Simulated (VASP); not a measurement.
Wanted: the native input for a VASP 6.6.1 run.

```
Task                   : md scan
Functional             : LDA
Potentials or basis    : VASP PAW LDA potentials, release 64 (F, Li_sv)
Cutoff                 : 580 eV
k mesh                 : 5 × 5 × 5
Occupations            : gaussian, width 0.03 eV
Spin                   : no spin polarisation
Mode name              : optical mode at Gamma along x
Step ang               : 0.02
Start ang              : -0.08
Mode mass amu          : 5.08315
Ladder                 : scan
Ladder role            : point
Ladder axis            : ENCUT
Ladder value           : 580
Further INCAR settings : ALGO = Normal; EDIFF = 1e-07; ISYM = 0; IBRION = 0; POTIM = 1; NSW = 9
```

The structure of LiF lies in POSCAR:

```
LiF
1.0
    2.5595330000      0.0000000000      0.0000000000
    0.0000000000      2.5595330000      0.0000000000
    0.0000000000      0.0000000000      2.5595330000
F Li
1 1
Direct
    0.4916373198      0.5000000000      0.5000000000
    0.0228930215      0.0000000000      0.0000000000

    0.0053511390   0.0000000000   0.0000000000
   -0.0146488610   0.0000000000   0.0000000000
```

Measurements of this composition are mostly on another form, of space group No. 225.

One way to write it, as run:

INCAR

```
ALGO = Normal ; EDIFF = 1E-7
ENCUT = 580 ; GGA = CA
IBRION = 0 ; ISMEAR = 0
ISYM = 0 ; KPAR = 2
LASPH = T ; LCHARG = F
LREAL = F ; LWAVE = F
NELMIN = 4 ; NSW = 9
POTIM = 1 ; PREC = Accurate
SIGMA = 0.03 ; SMASS = -2
```

KPOINTS

```
Automatic mesh
0
Gamma
  5 5 5
  0 0 0
```

Potentials or basis: VASP PAW LDA potentials, release 64 (F, Li_sv).

Launch:

```console
$ cat potpaw_LDA.64/F/POTCAR potpaw_LDA.64/Li_sv/POTCAR > POTCAR
$ mpirun -np 2 vasp_std > vasp.out
```

It took 12 s on 2 MPI ranks on Intel(R) Xeon(R) Platinum 8259CL CPU @ 2.50GHz (Skylake/Cascade Lake) (shared host), peak memory 0.13 GiB a rank.
